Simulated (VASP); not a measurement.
# As (grey arsenic) with r2SCAN: from relaxation to properties, part 2 of 2

Wanted: the relaxed cell of As (grey arsenic) and its properties. The start is a cell from a database of measured crystal structures.

VASP 6.6.1; r2SCAN; plane waves and PAW (As).

Still holding for the runs below: The k-mesh is coarse for a metal.

So far. Step 6 (Total and projected DOS (r2SCAN)): The finer mesh and the other smearing move the Fermi level by +0.11 eV from the 9×9×9 run, one measure of the sampling error in the zero of the bands above. Of the states within 0.3 eV of the Fermi level, the largest shares in the PAW spheres are As p 35 % and As s 13 %. The rest lies in smaller channels or between the spheres. Step 7 (Volume scan with r2SCAN): The pressure here is 5.09 GPa.

The database entry behind the starting cell differs from later determinations by our own check (old inner coordinate), so it need not match the best structure at ambient conditions.

## (8) Volume scan with r2SCAN (run 2)

The input, INCAR:

```
SYSTEM = As
PREC = Accurate
ENCUT = 400
EDIFF = 1E-06
NELM = 100
ISMEAR = 0
SIGMA = 0.05
LREAL = .FALSE.
ALGO = Normal
METAGGA = R2SCAN
LASPH = .TRUE.
NBANDS = 11
LORBIT = 11
LWAVE = .FALSE.
LCHARG = .FALSE.
KPAR = 2
ISIF = 2
```

The input, POSCAR:

```
As
1.0
    1.8489468248      1.0674899470      3.7003679697
   -1.8489468248      1.0674899470      3.7003679697
    0.0000000000     -2.1349798941      3.7003679697
As
2
Direct
    0.7761951956      0.7761951956      0.7761951956
    0.2238048044      0.2238048044      0.2238048044
```

The input, KPOINTS:

```
Automatic mesh
0
Gamma
9 9 9
0 0 0
```

The projector-augmented-wave data sets are As (PBE family, release 64).

On the command line:

```bash
$ mpirun -np 2 vasp_std
```

Elapsed: 53 s, on 2 MPI ranks of AMD EPYC 7R43, shared host; peak memory 0.28 GiB; 1.8 min of CPU time.

Numbers from this step:

```yaml
free_energy_toten: -29.38 eV
fermi_energy: 5.354 eV
pressure: 3.211 GPa
```

Force by atom:

```tsv
atom	x (eV/Å)	y (eV/Å)	z (eV/Å)	size
As1	0.000	0.000	-0.310	0.310
As2	0.000	0.000	0.310	0.310
```

The pressure falls from 5.09 to 3.21 GPa.

The run ends at a pressure of 3.21 GPa, with forces up to 0.31 eV/Å.

## (9) Volume scan with r2SCAN (run 3)

INCAR is that of step 8.

The input, POSCAR:

```
As
1.0
    1.8616985852      1.0748521793      3.7258885552
   -1.8616985852      1.0748521793      3.7258885552
    0.0000000000     -2.1497043586      3.7258885552
As
2
Direct
    0.7761951956      0.7761951956      0.7761951956
    0.2238048044      0.2238048044      0.2238048044
```

KPOINTS is that of step 8.

On the command line:

```bash
$ mpirun -np 2 vasp_std
```

Elapsed: 56 s, on 2 MPI ranks; peak memory 0.27 GiB; 1.8 min of CPU time.

The pressure falls from 3.21 to 1.52 GPa.

The run ends at a pressure of 1.52 GPa, with forces up to 0.15 eV/Å.

## (10) Volume scan with r2SCAN (run 4)

INCAR is that of step 9.

The input, POSCAR:

```
As
1.0
    1.8742780113      1.0821149143      3.7510642416
   -1.8742780113      1.0821149143      3.7510642416
    0.0000000000     -2.1642298287      3.7510642416
As
2
Direct
    0.7761951956      0.7761951956      0.7761951956
    0.2238048044      0.2238048044      0.2238048044
```

KPOINTS is that of step 9.

On the command line:

```bash
$ mpirun -np 2 vasp_std
```

The job ended after 55 s (2 MPI ranks; peak memory 0.27 GiB; 1.8 min of CPU time).

The pressure falls from 1.52 to 0.00 GPa.

The run ends at a pressure of 0.00 GPa, with forces up to 0.0012 eV/Å.

## (11) Volume scan with r2SCAN (run 5)

INCAR is that of step 10.

The input, POSCAR:

```
As
1.0
    1.8866908102      1.0892814471      3.7759064506
   -1.8866908102      1.0892814471      3.7759064506
    0.0000000000     -2.1785628943      3.7759064506
As
2
Direct
    0.7761951956      0.7761951956      0.7761951956
    0.2238048044      0.2238048044      0.2238048044
```

KPOINTS is that of step 10.

On the command line:

```bash
$ mpirun -np 2 vasp_std
```

It took 56 s on 2 MPI ranks; peak memory 0.26 GiB.

The pressure falls from 0.00 to -1.37 GPa.

The run ends at a pressure of -1.37 GPa, with forces up to 0.14 eV/Å.

## (12) Volume scan with r2SCAN (run 6)

INCAR is that of step 11.

The input, POSCAR:

```
As
1.0
    1.8989423925      1.0963549014      3.8004260107
   -1.8989423925      1.0963549014      3.8004260107
    0.0000000000     -2.1927098030      3.8004260107
As
2
Direct
    0.7761951956      0.7761951956      0.7761951956
    0.2238048044      0.2238048044      0.2238048044
```

KPOINTS is that of step 11.

On the command line:

```bash
$ mpirun -np 2 vasp_std
```

Elapsed: 64 s, on 2 MPI ranks; peak memory 0.29 GiB.

The pressure falls from -1.37 to -2.60 GPa.

The run ends at a pressure of -2.60 GPa, with forces up to 0.27 eV/Å.

## (13) Volume scan with r2SCAN (run 7)

A prediction first. A parabola through the 6 pressures of evenly scaled cells so far, P = 0.00 -72.4 t +158 t² GPa with t = ln(V/V₁) and V₁ the volume at scale 1, gives -3.68 GPa at t = +0.0583.

INCAR is that of step 12.

The input, POSCAR:

```
As
1.0
    1.9110378931      1.1033382420      3.8246331985
   -1.9110378931      1.1033382420      3.8246331985
    0.0000000000     -2.2066764840      3.8246331985
As
2
Direct
    0.7761951956      0.7761951956      0.7761951956
    0.2238048044      0.2238048044      0.2238048044
```

KPOINTS is that of step 12.

On the command line:

```bash
$ mpirun -np 2 vasp_std
```

The job ended after 64 s (2 MPI ranks; peak memory 0.29 GiB).

The pressure falls from -2.60 to -3.71 GPa. The parabola predicted -3.68 GPa, +0.03 GPa off.

## (14) Side by side

Times are for 2 MPI ranks of AMD EPYC 7R43, shared host. The series side by side:

```tsv
no.	volume scale	energy above the lowest point (meV/atom)	pressure (GPa)	time	memory (GiB)
1	0.94	21.01	5.086	55 s	0.26
2	0.96	9.1	3.211	53 s	0.28
3	0.98	2.27	1.522	56 s	0.27
4	1	0	0.001833	55 s	0.27
5	1.02	1.85	-1.367	56 s	0.26
6	1.04	7.4	-2.600	64 s	0.29
7	1.06	16.29	-3.712	64 s	0.29
```

## (15) Fit for r2SCAN

This step: Birch-Murnaghan fit, r2SCAN; plane waves and PAW (VASP 6.6.1).

This step runs nothing: it gathers the runs above.

Numbers from this step:

```yaml
pressure_derivative_of_the_bulk_modulus: 4.248
r_m_s_error_of_the_fit: 1.05e-6 eV/atom
minimum_inside_the_sampled_range: yes
bulk_modulus: 71.90 GPa
equilibrium_volume_of_the_fit: 22.84 Å³/atom
```

Energy above the fitted minimum against volume:

```tsv
volume (Å³/atom)	energy above the fitted minimum (eV/atom)
21.45	0.0210
21.91	0.00910
22.37	0.00227
22.82	1.5e-6
23.28	0.00185
23.74	0.00740
24.19	0.0163
```

The fitted volume lies +0.07 % from the relaxed one. The atoms bear forces along the scan, since they were held; freeing them would lower the modulus.

## (16) Summary of results

| Quantity | Value |
| --- | --- |
| relaxed volume | 22.82 Å³/atom |
| relaxed conventional cell a, b, c | 3.749, 3.749, 11.253 Å; angles 90.0, 90.0, 120.0° |
| space group after relaxing, within 0.02 Å | R-3m (No. 166) |
| band gap | none, a metal |
| DOS at the Fermi level | 0.207 states/eV/cell |
| bulk modulus from the fit | 71.9 GPa |
| volume from the fit | 22.8 Å³/atom |

In words: With r2SCAN, As (grey arsenic) relaxes to 22.82 Å³/atom in space group R-3m (held by the symmetry of the run), comes out as a metal and has a bulk modulus of 71.9 GPa at fixed shape and positions, an upper bound. Against the listed cell the volume lies +6.0 % (a -0.3 %, c +6.7 %). Band structure (r2SCAN): Of the bands kept, 2 cross the Fermi level on this path. Spin-orbit coupling is left out; it would split some degenerate bands. The k-sampling is coarse for a metal, so the Fermi level, pressures and the shape of the cell carry errors. The bonds form layers, and without a dispersion term the spacing between them, and what depends on it, is unreliable. No search among competing phases was made. All values are for a static lattice at zero temperature.

[Lines on the potential files, build, host, timing and source positions are cut from VASP's logs without a mark.]

[Logs are printed without paths, hosts, clocks, repeated set-up lines and the standing remarks that a program may print on its own settings, such as how far it seeks lower states.]

[Hosts, paths, dates, database ids (printed as entryN), source tags and the programs' standing remarks are cut or masked in the printed files.]

[A measured line is paired with the nearest computed mode of its activity, which favours agreement.]

[In band tables of VASP the shares of atoms and orbitals are scaled to a sum of 1 inside the atoms' spheres.]
